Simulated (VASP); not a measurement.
# NbRu (P4/mmm) in VASP: single point with r2SCAN

Aim: the single point of NbRu with r2SCAN.

Everything below comes from runs of VASP 6.6.1. Logs are shortened: lines on timing, memory, paths and dates and some standing lists are left out, and cuts for length are marked.

### 1 The cell of the first run

Symmetry: P4/mmm, No. 123, tetragonal system. The conventional cell has a = 3.085 Å, b = 3.085 Å, c = 3.197 Å, α = 90.00°, β = 90.00°, γ = 90.00°. Nb (site symmetry 4/mmm) has 8 Ru at 2.70 Å and 6 Nb at 3.08 to 3.20 Å within 3.6 Å. Ru (site symmetry 4/mmm) has 8 Nb at 2.70 Å and 6 Ru at 3.08 to 3.20 Å within 3.6 Å.

### 2 Single point, r2SCAN

POSCAR

```
NbRu
1.0
    3.0845511681      0.0000000000      0.0000000000
    0.0000000000      3.0845511681      0.0000000000
    0.0000000000      0.0000000000      3.1972401041
Nb Ru
1 1
Direct
    0.0000000000      0.0000000000      0.0000000000
    0.5000000000      0.5000000000      0.5000000000
```

INCAR.step1

```
SYSTEM = NbRu
PREC = Accurate
ENCUT = 520
ISMEAR = 0
SIGMA = 0.15
LREAL = .False.
LASPH = .True.
NELM = 100
NBANDS = 20
GGA = PE
ALGO = Normal
EDIFF = 1E-4
LWAVE = .True.
LCHARG = .False.
```

INCAR.step2

```
SYSTEM = NbRu
PREC = Accurate
ENCUT = 520
EDIFF = 1E-7
ISMEAR = 0
SIGMA = 0.15
LREAL = .False.
LASPH = .True.
NELM = 100
ALGO = Normal
ISIF = 2
LWAVE = .False.
LCHARG = .False.
METAGGA = R2SCAN
LMIXTAU = .True.
NBANDS = 20
ISTART = 1
```

KPOINTS

```
Automatic mesh
0
Gamma
  18 18 16
  0 0 0
```

Potentials or basis: VASP PAW PBE potentials, release 64 (Nb_sv, Ru_pv).

On the command line:

```
$ cat potpaw_PBE.64/Nb_sv/POTCAR potpaw_PBE.64/Ru_pv/POTCAR > POTCAR
$ cp INCAR.step1 INCAR
$ mpirun -np 1 vasp_std > vasp.out
$ cp INCAR.step2 INCAR
$ mpirun -np 1 vasp_std > vasp.out
```

OUTCAR:

```text
SYSTEM = NbRu
   PREC = Accurate
   ENCUT = 520
   EDIFF = 1E-7
   ISMEAR = 0
   LREAL = .False.
   LASPH = .True.
   NELM = 100
   ISIF = 2
   METAGGA = R2SCAN
   ISTART = 1

 ion  position               nearest neighbor table
   1  0.000  0.000  0.000-   2 2.70   2 2.70   2 2.70   2 2.70   2 2.70   2 2.70   2 2.70   2 2.70

   2  0.500  0.500  0.500-   1 2.70   1 2.70   1 2.70   1 2.70   1 2.70   1 2.70   1 2.70   1 2.70

  LATTYP: Found a simple tetragonal cell.
 ALAT       =     3.0845511681
 C/A-ratio  =     1.0365333333

  Lattice vectors:

 A1 = (   3.0845511681,   0.0000000000,   0.0000000000)
 A2 = (   0.0000000000,   3.0845511681,   0.0000000000)
 A3 = (   0.0000000000,   0.0000000000,   3.1972401041)

Analysis of symmetry for initial positions (statically):
=====================================================================
 Subroutine PRICEL returns:
 Original cell was already a primitive cell.

 Routine SETGRP: Setting up the symmetry group for a
 simple tetragonal supercell.

 Subroutine GETGRP returns: Found 16 space group operations
 (whereof 16 operations were pure point group operations)
 out of a pool of 16 trial point group operations.

The static configuration has the point symmetry D_4h.

Analysis of symmetry for dynamics (positions and initial velocities):
=====================================================================
 Subroutine PRICEL returns:
 Original cell was already a primitive cell.

 Routine SETGRP: Setting up the symmetry group for a
 simple tetragonal supercell.

 Subroutine GETGRP returns: Found 16 space group operations
 (whereof 16 operations were pure point group operations)
 out of a pool of 16 trial point group operations.

The dynamic configuration has the point symmetry D_4h.

 Subroutine INISYM returns: Found 16 space group operations
 (whereof 16 operations are pure point group operations),
 and found     1 'primitive' translations

----------------------------------------------------------------------------------------

                                     Primitive cell

  volume of cell :      30.4200

  direct lattice vectors                    reciprocal lattice vectors
     3.084551168  0.000000000  0.000000000     0.324196275  0.000000000  0.000000000
     0.000000000  3.084551168  0.000000000     0.000000000  0.324196275  0.000000000
     0.000000000  0.000000000  3.197240104     0.000000000  0.000000000  0.312769754

  length of vectors
     3.084551168  3.084551168  3.197240104     0.324196275  0.324196275  0.312769754

  position of ions in fractional coordinates (direct lattice)
     0.000000000  0.000000000  0.000000000
     0.500000000  0.500000000  0.500000000

  ion indices of the primitive-cell ions
   primitive index   ion index
                 1           1
                 2           2

----------------------------------------------------------------------------------------

 KPOINTS: Automatic mesh

Automatic generation of k-mesh.
 Grid dimensions read from file:
 generate k-points for:   18   18   16

 Generating k-lattice:

  Cartesian coordinates                     Fractional coordinates (reciprocal lattice)
     0.018010904  0.000000000  0.000000000     0.055555556  0.000000000  0.000000000
     0.000000000  0.018010904  0.000000000     0.000000000  0.055555556  0.000000000
     0.000000000  0.000000000  0.019548110     0.000000000  0.000000000  0.062500000

  Length of vectors
     0.018010904  0.018010904  0.019548110

  Shift w.r.t. Gamma in fractional coordinates (k-lattice)
     0.000000000  0.000000000  0.000000000

 Subroutine IBZKPT returns following result:
 ===========================================

 Found    495 irreducible k-points:

 Following reciprocal coordinates:
            Coordinates               Weight
  0.000000  0.000000  0.000000      1.000000
  0.055556  0.000000  0.000000      4.000000
  0.111111  0.000000  0.000000      4.000000
  0.166667  0.000000  0.000000      4.000000
  0.222222  0.000000  0.000000      4.000000
  0.277778  0.000000  0.000000      4.000000
[... 16 lines left out ...]
  0.277778  0.111111  0.000000      8.000000
  0.333333  0.111111  0.000000      8.000000
 [... further k-points ...]
   k-points           NKPTS =    495   k-points in BZ     NKDIM =    495   number of bands    NBANDS=     20
   number of dos      NEDOS =    301   number of ions     NIONS =      2
   total plane-waves  NPLWV =  13824
   dimension x,y,z NGX =    24 NGY =   24 NGZ =   24
   dimension x,y,z NGXF=    48 NGYF=   48 NGZF=   48
   ions per type =               1   1
   NGX,Y,Z   is equivalent  to a cutoff of  12.94, 12.94, 12.48 a.u.
   NGXF,Y,Z  is equivalent  to a cutoff of  25.87, 25.87, 24.96 a.u.
 SYSTEM =  NbRu
   PREC   = accura    normal or accurate (medium, high low for compatibility)
   ISTART =      1    job   : 0-new  1-cont  2-samecut
   ICHARG =      0    charge: 1-file 2-atom 10-const
   ISPIN  =      1    spin polarized calculation?
   LNONCOLLINEAR =      F non collinear calculations
   LSORBIT =      F    spin-orbit coupling
   LASPH  =      T    aspherical Exc in radial PAW
   ENCUT  =  520.0 eV  38.22 Ry    6.18 a.u.   5.74  5.74  5.94*2*pi/ulx,y,z
   NELM   =    100;   NELMIN=  2; NELMDL=  0     # of ELM steps
   EDIFF  = 0.1E-06   stopping-criterion for ELM
   LREAL  =      F    real-space projection
   EDIFFG = 0.1E-05   stopping-criterion for IOM
   NSW    =      0    number of steps for IOM
   IBRION =     -1    ionic relax: 0-MD 1-quasi-New 2-CG
   NFREE  =      0    steps in history (QN), initial steepest desc. (CG)
   ISIF   =      2    stress and relaxation
   ISYM   =      2    0-nonsym 1-usesym 2-fastsym
   POTIM  = 0.5000    time-step for ionic-motion
   TEBEG  =    0.0;   TEEND  =   0.0 temperature during run
   PSTRESS=    0.0 pullay stress
   NELECT =      27.0000    total number of electrons
   NUPDOWN=      -1.0000    fix difference up-down
   EMIN   =  10.00;   EMAX   =-10.00  energy-range for DOS
   EFERMI =   0.00;   METHOD = LEGACY
   ISMEAR =     0;   SIGMA  =   0.15  broadening in eV -4-tet -1-fermi 0-gaus
   EFERMI_NEDOS =   21; number of points for ismear=-14 and -15
   IALGO  =     38    algorithm
   IMIX   =      4    mixing-type and parameters
     AMIX     =   0.40;   BMIX     =  1.00
     AMIX_MAG =   1.60;   BMIX_MAG =  1.00
  volume/ion in A,a.u.               =      15.21       102.64
  Fermi-wavevector in a.u.,A,eV,Ry     =   1.573293  2.973093 33.677844  2.475252
  Thomas-Fermi vector in A             =   2.674599
   LORBIT       =      0    0 simple, 1 ext, 2 COOP (PROOUT), +10 PAW based schemes
   METAGGA = R2SCAN    functional components
   LHFCALC =     F    Hartree Fock is set to
   AEXX    =    0.0000 exact exchange contribution
   IVDW    =     0    specifies the selected vdW correction
   LEPSILON=     F    determine dielectric tensor
   LRPA    =     F    only Hartree local field effects (RPA)
 non-spin polarized calculation
 Gauss-broadening in eV      SIGMA  =   0.15
  energy-cutoff  :      520.00
  volume of cell :       30.42
 maximum number of plane-waves:       852
 NGX is ok and might be reduce to    24
   NGX = 11   NGY = 11   NGZ = 11

 number of electron      27.0000002 magnetization

 Free energy of the ion-electron system (eV)
  ---------------------------------------------------
  ext. energy  EPLUGINS =         0.00000000
  ---------------------------------------------------
  free energy    TOTEN  =       -50.68513425 eV

  energy without entropy =      -50.65670588  energy(sigma->0) =      -50.67092006

 E-fermi :  13.3139     XC(G=0): -14.6452

 val. band max:       13.3133301795   @ k =   0.5000   0.2222   0.1250
 cond. band min:      13.3167968950   @ k =   0.4444   0.0000   0.3125
 fundamental gap:      0.0034667155
 Fermi energy:        13.3138538871

 k-point     1 :       0.0000    0.0000    0.0000
  band No.  band energies     occupation
      1     -44.1354      2.00000
      2     -31.3026      2.00000
      3     -31.2952      2.00000
      4     -31.2952      2.00000
      5     -19.2928      2.00000
      6     -19.2294      2.00000
[... 12 lines left out ...]
     19      21.7563      0.00000
     20      21.7877      0.00000

 k-point     2 :       0.0556    0.0000    0.0000
  band No.  band energies     occupation
      1     -44.1342      2.00000
      2     -31.3018      2.00000
      3     -31.2993      2.00000
      4     -31.2945      2.00000
      5     -19.2927      2.00000
      6     -19.2472      2.00000
[... 12 lines left out ...]
     19      21.7949      0.00000
     20      22.0839      0.00000

 k-point     3 :       0.1111    0.0000    0.0000
  band No.  band energies     occupation
      1     -44.1306      2.00000
      2     -31.3112      2.00000
      3     -31.2996      2.00000
      4     -31.2926      2.00000
      5     -19.2981      2.00000
      6     -19.2922      2.00000
[... 12 lines left out ...]
     19      21.9579      0.00000
     20      22.8816      0.00000

 k-point     4 :       0.1667    0.0000    0.0000
  band No.  band energies     occupation
      1     -44.1251      2.00000
      2     -31.3293      2.00000
      3     -31.2963      2.00000
      4     -31.2895      2.00000
      5     -19.3753      2.00000
      6     -19.2915      2.00000
[... 12 lines left out ...]
     19      21.1476      0.00000
     20      21.7885      0.00000

 k-point     5 :       0.2222    0.0000    0.0000
  band No.  band energies     occupation
      1     -44.1183      2.00000
      2     -31.3514      2.00000
      3     -31.2922      2.00000
      4     -31.2859      2.00000
      5     -19.4689      2.00000
      6     -19.2907      2.00000
[... 12 lines left out ...]
     19      20.2622      0.00000
     20      21.7881      0.00000
[... 353 lines left out ...]
      6     -19.2893      2.00000
[... 12 lines left out ...]
     19      21.7847      0.00000
     20      21.8781      0.00000

 k-point    22 :       0.2222    0.1111    0.0000
  band No.  band energies     occupation
      1     -44.1129      2.00000
      2     -31.3518      2.00000
      3     -31.3030      2.00000
      4     -31.2896      2.00000
      5     -19.4633      2.00000
      6     -19.2874      2.00000
[... 12 lines left out ...]
     19      20.9383      0.00000
     20      21.7882      0.00000

 k-point    23 :       0.2778    0.1111    0.0000
  band No.  band energies     occupation
      1     -44.1054      2.00000
      2     -31.3757      2.00000
      3     -31.3003      2.00000
      4     -31.2854      2.00000
      5     -19.5583      2.00000
      6     -19.2854      2.00000
[... 12 lines left out ...]
     19      20.0092      0.00000
     20      21.7880      0.00000

 k-point    24 :       0.3333    0.1111    0.0000
  band No.  band energies     occupation
      1     -44.0984      2.00000
      2     -31.3982      2.00000
      3     -31.2977      2.00000
      4     -31.2815      2.00000
      5     -19.6465      2.00000
      6     -19.2835      2.00000
[... 12 lines left out ...]
     19      19.2124      0.00000
     20      21.7880      0.00000

 [... further k-points ...]

------------------------ aborting loop because EDIFF is reached ----------------------------------------

  FORCE on cell =-STRESS in cart. coord.  units (eV):
  Direction    XX          YY          ZZ          XY          YZ          ZX
  --------------------------------------------------------------------------------------
  -------------------------------------------------------------------------------------
  Total        1.5511844      1.5511844      2.5962648      0.0000000      0.0000000      0.0000000
  in kB       81.6986330     81.6986330    136.7415078      0.0000000      0.0000000      0.0000000
  external PRESSURE =     100.0462579 kB  Pullay stress =       0.0000000 kB

 VOLUME and BASIS-vectors are now :
 -----------------------------------------------------------------------------
  energy-cutoff  :      520.00
  volume of cell :       30.42
      direct lattice vectors                 reciprocal lattice vectors
     3.084551168  0.000000000  0.000000000     0.324196275  0.000000000  0.000000000
     0.000000000  3.084551168  0.000000000     0.000000000  0.324196275  0.000000000
     0.000000000  0.000000000  3.197240104     0.000000000  0.000000000  0.312769754

 POSITION                                       TOTAL-FORCE (eV/Angst)
 -----------------------------------------------------------------------------------
      0.00000      0.00000      0.00000         0.000000      0.000000      0.000000
      1.54228      1.54228      1.59862         0.000000      0.000000      0.000000
 -----------------------------------------------------------------------------------
    total drift:                                0.000000      0.000000     -0.000000

  FREE ENERGIE OF THE ION-ELECTRON SYSTEM (eV)
  ---------------------------------------------------
  free  energy   TOTEN  =       -50.6851342480 eV

  energy  without entropy=      -50.6567058784  energy(sigma->0) =      -50.67092006
```

Run time: 15 min. Hardware: 1 thread of Oxide Virtual Turin-like, shared host; peak memory 0.36 GiB.

What came out:

```yaml
Free_energy: -50.6851 eV
Pressure: 10.0 GPa
Band_gap_on_the_k_mesh: zero (an odd number of electrons rules out a gap without spin polarisation)
```

Levels at points of the mesh, in eV from the Fermi level:
| k point | band 11 | band 12 | band 13 | band 14 | band 15 | band 16 |
| --- | --- | --- | --- | --- | --- | --- |
| (0.00, 0.00, 0.00) | -2.71 | -2.71 | -2.37 | 0.70 | 1.23 | 3.76 |
| (0.50, 0.00, 0.00) | -2.71 | -2.59 | -2.51 | -1.58 | -0.58 | -0.16 |
| (0.50, 0.50, 0.00) | -4.73 | -0.05 | 0.52 | 1.32 | 1.32 | 1.89 |
| (0.00, 0.00, 0.50) | -2.80 | -2.42 | -2.42 | -1.44 | -0.07 | -0.07 |
| (0.50, 0.00, 0.50) | -4.30 | -0.41 | 0.20 | 0.99 | 1.07 | 1.26 |
| (0.50, 0.50, 0.50) | -3.36 | -3.14 | -3.14 | -0.22 | 0.02 | 3.64 |

Caveat: the stress differs along the axes, from 8 to 14 GPa; the PAW data sets were made with another functional, which shifts forces and pressure a little.
